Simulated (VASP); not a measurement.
# Li2FeS2 (P-3m1) in VASP: notebook

Li2FeS2 is run at these levels: PBEsol+U; tasks: single point.

Program: VASP 6.6.1. These are calculated values, not measurements. Logs are shortened: lines on timing, memory, paths and dates and some standing lists are left out, and cuts for length are marked.

### 1 The cell of the first run

The structure is trigonal, space group P-3m1 (No. 164). The conventional cell has a = 3.647 Å, b = 3.647 Å, c = 5.831 Å, α = 90.00°, β = 90.00°, γ = 120.00°. Li (site symmetry 3m) has 4 S at 2.25 to 2.43 Å and 3 Li at 2.67 Å and 3 Fe at 2.97 Å within 3.0 Å. Within 3.3 Å of Fe (site symmetry -3m) lie 6 S at 2.48 Å and 6 Li at 2.97 Å. Within 3.0 Å of S (site symmetry 3m) lie 4 Li at 2.25 to 2.43 Å and 3 Fe at 2.48 Å.

### 2 Single point, PBEsol+U, collinear spin, ferromagnetic start

INCAR reads:

```
SYSTEM = Li2FeS2
  PREC = Accurate
  ENCUT = 520
  EDIFF = 1E-7
  ISMEAR = -1
  SIGMA = 0.1
  LREAL = .FALSE.
  LASPH = .TRUE.
  NELM = 150
  ALGO = Normal
  ISIF = 2
  LWAVE = .FALSE.
  LCHARG = .FALSE.
  ISPIN = 2
  MAGMOM = 0 0 3.5 0 0
  LORBIT = 11
  LMAXMIX = 4
  LDAU = .TRUE.
  LDAUTYPE = 2
  LDAUL = -1 2 -1
  LDAUU = 0 2 0
  LDAUJ = 0 0 0
  LDAUPRINT = 1
  GGA = PS
  NBANDS = 25
```

KPOINTS reads:

```
regular mesh
0
G
  8 8 5
  0 0 0
```

POSCAR reads:

```
Li2FeS2
1.0
    3.6468320656      0.0000000000      0.0000000000
   -1.8234160328      3.1582490662      0.0000000000
    0.0000000000      0.0000000000      5.8310832199
Li Fe S
2 1 2
Direct
    0.3333333333      0.6666666667      0.3591620000
    0.6666666667      0.3333333333      0.6408380000
    0.0000000000      0.0000000000      0.0000000000
    0.3333333333      0.6666666667      0.7759270000
    0.6666666667      0.3333333333      0.2240730000
```

Potentials or basis: VASP PAW PBE potentials, release 64 (Li_sv, Fe, S).

Run with:

```bash
cat potpaw_PBE.64/Li_sv/POTCAR potpaw_PBE.64/Fe/POTCAR potpaw_PBE.64/S/POTCAR > POTCAR
mpirun -np 1 vasp_std > vasp.out
```

OUTCAR:

```text
SYSTEM = Li2FeS2
   PREC = Accurate
   ENCUT = 520
   EDIFF = 1E-7
   ISMEAR = -1
   LREAL = .FALSE.
   LASPH = .TRUE.
   NELM = 150
   ISIF = 2
   ISPIN = 2
   LORBIT = 11
   GGA = PS

 ion  position               nearest neighbor table
   1  0.333  0.667  0.359-   5 2.25   5 2.25   5 2.25   4 2.43
   2  0.667  0.333  0.641-   4 2.25   4 2.25   4 2.25   5 2.43
   3  0.000  0.000  0.000-   4 2.48   5 2.48   5 2.48   4 2.48   5 2.48   4 2.48
   4  0.333  0.667  0.776-   2 2.25   2 2.25   2 2.25   1 2.43   3 2.48   3 2.48   3 2.48
   5  0.667  0.333  0.224-   1 2.25   1 2.25   1 2.25   2 2.43   3 2.48   3 2.48   3 2.48

  LATTYP: Found a hexagonal cell.
 ALAT       =     3.6468320656
 C/A-ratio  =     1.5989448143

  Lattice vectors:

 A1 = (   3.6468320656,   0.0000000000,   0.0000000000)
 A2 = (  -1.8234160328,   3.1582490662,   0.0000000000)
 A3 = (   0.0000000000,   0.0000000000,   5.8310832199)

Analysis of symmetry for initial positions (statically):
=====================================================================
 Subroutine PRICEL returns:
 Original cell was already a primitive cell.

 Routine SETGRP: Setting up the symmetry group for a
 hexagonal supercell.

 Subroutine GETGRP returns: Found 12 space group operations
 (whereof 12 operations were pure point group operations)
 out of a pool of 24 trial point group operations.

The static configuration has the point symmetry D_3d.

Analysis of symmetry for dynamics (positions and initial velocities):
=====================================================================
 Subroutine PRICEL returns:
 Original cell was already a primitive cell.

 Routine SETGRP: Setting up the symmetry group for a
 hexagonal supercell.

 Subroutine GETGRP returns: Found 12 space group operations
 (whereof 12 operations were pure point group operations)
 out of a pool of 24 trial point group operations.

The dynamic configuration has the point symmetry D_3d.

Analysis of structural, dynamic, and magnetic symmetry:
=====================================================================
 Subroutine PRICEL returns:
 Original cell was already a primitive cell.

 Routine SETGRP: Setting up the symmetry group for a
 hexagonal supercell.

 Subroutine GETGRP returns: Found 12 space group operations
 (whereof 12 operations were pure point group operations)
 out of a pool of 24 trial point group operations.

The overall configuration has the point symmetry D_3d.

 Subroutine INISYM returns: Found 12 space group operations
 (whereof 12 operations are pure point group operations),
 and found     1 'primitive' translations

----------------------------------------------------------------------------------------

                                     Primitive cell

  volume of cell :      67.1601

  direct lattice vectors                    reciprocal lattice vectors
     3.646832066  0.000000000  0.000000000     0.274210598  0.158315570  0.000000000
    -1.823416033  3.158249066  0.000000000     0.000000000  0.316631139  0.000000000
     0.000000000  0.000000000  5.831083220     0.000000000  0.000000000  0.171494723

  length of vectors
     3.646832066  3.646831939  5.831083220     0.316631128  0.316631139  0.171494723

  position of ions in fractional coordinates (direct lattice)
     0.333333333  0.666666667  0.359162000
     0.666666667  0.333333333  0.640838000
     0.000000000  0.000000000  0.000000000
     0.333333333  0.666666667  0.775927000
     0.666666667  0.333333333  0.224073000
[... 82 lines left out ...]
   EDIFFG = 0.1E-05   stopping-criterion for IOM
   NSW    =      0    number of steps for IOM
   IBRION =     -1    ionic relax: 0-MD 1-quasi-New 2-CG
   NFREE  =      0    steps in history (QN), initial steepest desc. (CG)
   ISIF   =      2    stress and relaxation
   ISYM   =      2    0-nonsym 1-usesym 2-fastsym
   POTIM  = 0.5000    time-step for ionic-motion
   TEBEG  =    0.0;   TEEND  =   0.0 temperature during run
   PSTRESS=    0.0 pullay stress
   NELECT =      26.0000    total number of electrons
   NUPDOWN=      -1.0000    fix difference up-down
   EMIN   =  10.00;   EMAX   =-10.00  energy-range for DOS
   EFERMI =   0.00;   METHOD = LEGACY
   ISMEAR =    -1;   SIGMA  =   0.10  broadening in eV -4-tet -1-fermi 0-gaus
   EFERMI_NEDOS =   21; number of points for ismear=-14 and -15
   IALGO  =     38    algorithm
   IMIX   =      4    mixing-type and parameters
     AMIX     =   0.40;   BMIX     =  1.00
     AMIX_MAG =   1.60;   BMIX_MAG =  1.00
  volume/ion in A,a.u.               =      13.43        90.64
  Fermi-wavevector in a.u.,A,eV,Ry     =   1.193151  2.254729 19.369387  1.423610
  Thomas-Fermi vector in A             =   2.329172
   LORBIT       =     11    0 simple, 1 ext, 2 COOP (PROOUT), +10 PAW based schemes
 LDA+U is selected, type is set to LDAUTYPE =  2
   angular momentum for each species LDAUL =    -1    2   -1
   U (eV)           for each species LDAUU =   0.0  2.0  0.0
   J (eV)           for each species LDAUJ =   0.0  0.0  0.0
   GGA     = PS    functional components
   LHFCALC =     F    Hartree Fock is set to
   AEXX    =    0.0000 exact exchange contribution
   IVDW    =     0    specifies the selected vdW correction
   LEPSILON=     F    determine dielectric tensor
   LRPA    =     F    only Hartree local field effects (RPA)
 spin polarized calculation
  energy-cutoff  :      520.00
  volume of cell :       67.16
 maximum number of plane-waves:      1822
 NGX is ok and might be reduce to    28
   NGX = 13   NGY = 13   NGZ = 21

atom =   3  type =  2  l = 2

 onsite density matrix

spin component  1

  0.9537  0.0000  0.0000  0.0198 -0.0000
  0.0000  0.9662 -0.0000  0.0000  0.0198
  0.0000 -0.0000  0.9445  0.0000 -0.0000
  0.0198  0.0000  0.0000  0.9662 -0.0000
 -0.0000  0.0198 -0.0000 -0.0000  0.9537

spin component  2

  0.2464 -0.0000 -0.0000 -0.1206  0.0000
 -0.0000  0.3809  0.0000  0.0000 -0.1206
 -0.0000  0.0000  0.0726 -0.0000 -0.0000
 -0.1206  0.0000 -0.0000  0.3809 -0.0000
  0.0000 -0.1206 -0.0000 -0.0000  0.2464

 occupancies and eigenvectors

  o =  0.0726  v =  0.0000  0.0000  0.0000  0.0000  0.0000  0.0000 -0.0000 -1.0000  0.0000 -0.0000      0.0000  0.0000  0.0000  0.0000  0.0000  0.0000  0.0000  0.0000  0.0000  0.0000
  o =  0.1755  v =  0.0000  0.0000  0.0000  0.0000  0.0000  0.0000 -0.5064  0.0000 -0.0000 -0.8623      0.0000  0.0000  0.0000  0.0000  0.0000  0.0000  0.0000  0.0000  0.0000  0.0000
  o =  0.1755  v =  0.0000  0.0000  0.0000  0.0000  0.0000 -0.8623  0.0000 -0.0000 -0.5064  0.0000      0.0000  0.0000  0.0000  0.0000  0.0000  0.0000  0.0000  0.0000  0.0000  0.0000
  o =  0.4518  v =  0.0000  0.0000  0.0000  0.0000  0.0000  0.0000 -0.8623 -0.0000 -0.0000  0.5064      0.0000  0.0000  0.0000  0.0000  0.0000  0.0000  0.0000  0.0000  0.0000  0.0000
  o =  0.4518  v =  0.0000  0.0000  0.0000  0.0000  0.0000  0.5064  0.0000 -0.0000 -0.8623  0.0000      0.0000  0.0000  0.0000  0.0000  0.0000  0.0000  0.0000  0.0000  0.0000  0.0000
  o =  0.9392  v =  0.0000  0.5915 -0.0000 -0.0000 -0.8063  0.0000  0.0000  0.0000  0.0000  0.0000      0.0000  0.0000  0.0000  0.0000  0.0000  0.0000  0.0000  0.0000  0.0000  0.0000
  o =  0.9392  v = -0.8063  0.0000  0.0000  0.5915 -0.0000  0.0000  0.0000  0.0000  0.0000  0.0000      0.0000  0.0000  0.0000  0.0000  0.0000  0.0000  0.0000  0.0000  0.0000  0.0000
  o =  0.9445  v =  0.0000 -0.0000 -1.0000  0.0000  0.0000  0.0000  0.0000  0.0000  0.0000  0.0000      0.0000  0.0000  0.0000  0.0000  0.0000  0.0000  0.0000  0.0000  0.0000  0.0000
  o =  0.9808  v =  0.0000 -0.8063  0.0000  0.0000 -0.5915  0.0000  0.0000  0.0000  0.0000  0.0000      0.0000  0.0000  0.0000  0.0000  0.0000  0.0000  0.0000  0.0000  0.0000  0.0000
  o =  0.9808  v = -0.5915  0.0000 -0.0000 -0.8063  0.0000  0.0000  0.0000  0.0000  0.0000  0.0000      0.0000  0.0000  0.0000  0.0000  0.0000  0.0000  0.0000  0.0000  0.0000  0.0000

 number of electron      26.0000008 magnetization       3.9998153

 Free energy of the ion-electron system (eV)
  ---------------------------------------------------
  ext. energy  EPLUGINS =         0.00000000
  ---------------------------------------------------
  free energy    TOTEN  =       -24.23808258 eV

  energy without entropy =      -24.17942970  energy(sigma->0) =      -24.20875614

 E-fermi :   5.3869     XC(G=0): -10.3713

 val. band max:        5.3544023358   @ k =   0.1250   0.1250   0.2000
 cond. band min:       5.4074990626   @ k =   0.1250   0.1250   0.0000
 fundamental gap:      0.0530967269
 Fermi energy:         5.3869291097

 spin component 1

 k-point     1 :       0.0000    0.0000    0.0000
  band No.  band energies     occupation
      1     -39.4850      1.00000
      2     -39.4377      1.00000
      3      -8.9431      1.00000
      4      -7.4312      1.00000
      5      -1.1637      1.00000
      6      -0.1817      1.00000
[... 1337 lines left out ...]
     24      15.9018      0.00000
     25      17.1350      0.00000

 [... further k-points ...]
[... 5 lines left out ...]
  --------------------------------------------------------------------------------------
  -------------------------------------------------------------------------------------
  Total        3.5139818      3.5139815      3.0475653      0.0000000      0.0000000      0.0000000
  in kB       83.8298549     83.8298471     72.7029817      0.0000000      0.0000000      0.0000000
  external PRESSURE =      80.1208946 kB  Pullay stress =       0.0000000 kB

 VOLUME and BASIS-vectors are now :
 -----------------------------------------------------------------------------
  energy-cutoff  :      520.00
  volume of cell :       67.16
      direct lattice vectors                 reciprocal lattice vectors
     3.646832066  0.000000000  0.000000000     0.274210598  0.158315570  0.000000000
    -1.823416033  3.158249066  0.000000000     0.000000000  0.316631139  0.000000000
     0.000000000  0.000000000  5.831083220     0.000000000  0.000000000  0.171494723

 POSITION                                       TOTAL-FORCE (eV/Angst)
 -----------------------------------------------------------------------------------
     -0.00000      2.10550      2.09430        -0.000000      0.000000      0.194588
      1.82342      1.05275      3.73678         0.000000      0.000000     -0.194588
      0.00000      0.00000      0.00000        -0.000000     -0.000000     -0.000000
     -0.00000      2.10550      4.52449        -0.000000     -0.000000     -0.158203
      1.82342      1.05275      1.30659         0.000000     -0.000000      0.158203
 -----------------------------------------------------------------------------------
    total drift:                                0.000000     -0.000000     -0.000000

  FREE ENERGIE OF THE ION-ELECTRON SYSTEM (eV)
  ---------------------------------------------------
  free  energy   TOTEN  =       -24.2380825769 eV

  energy  without entropy=      -24.1794296966  energy(sigma->0) =      -24.20875614

 total charge

# of ion       s       p       d       tot
------------------------------------------
    1        2.034   0.097   0.000   2.131
    2        2.034   0.097   0.000   2.131
    3        0.332   0.386   6.090   6.808
    4        1.311   2.486   0.000   3.797
    5        1.311   2.486   0.000   3.797
--------------------------------------------------
tot          7.023   5.551   6.090  18.664

 magnetization (x)

# of ion       s       p       d       tot
------------------------------------------
    1        0.004   0.008   0.000   0.011
    2        0.004   0.008   0.000   0.011
    3        0.019   0.024   3.455   3.498
    4        0.016   0.119   0.000   0.135
    5        0.016   0.119   0.000   0.135
--------------------------------------------------
tot          0.058   0.278   3.455   3.791
```

Run time: 74 s. Hardware: 1 thread of Intel Xeon 6975P-C (Granite Rapids), shared host; peak memory 0.27 GiB.

Results:

- Free energy: -24.2381 eV
- Largest force: 0.195 eV/Å
- Band gap on the k mesh: zero (filled and empty bands overlap)
- Net moment: 4.00 μB per cell
- Site moments: Li +0.01; Fe +3.50; S +0.14 μB
- Valence electrons inside the program's atomic spheres: Li 2.13; Fe 6.81; S 3.80

Forces in eV/Å, atoms in the order of the input:
```
Li   0.000  0.000  0.195
Li   0.000  0.000 -0.195
Fe   0.000  0.000  0.000
S    0.000  0.000 -0.158
S    0.000  0.000  0.158
```

Eigenvalues of the final occupation matrices:
```csv
site,spin,trace,eigenvalues
site 3 d,1,4.78,0.94 0.94 0.94 0.98 0.98
site 3 d,2,1.33,0.07 0.18 0.18 0.45 0.45
```

Caveat: the cutoff is under 1.25 times the usual one of these potentials, so pressure, stress and relaxed cells hold a basis-set (Pulay) error; the PAW data sets were made with another functional, which shifts forces and pressure a little; a cell with one magnetic atom can't hold antiferromagnetic order, which such compounds often take.

(Part 1 of 3 ends here.)

The gap in the log of VASP goes by the Fermi energy; the results here count the filled bands.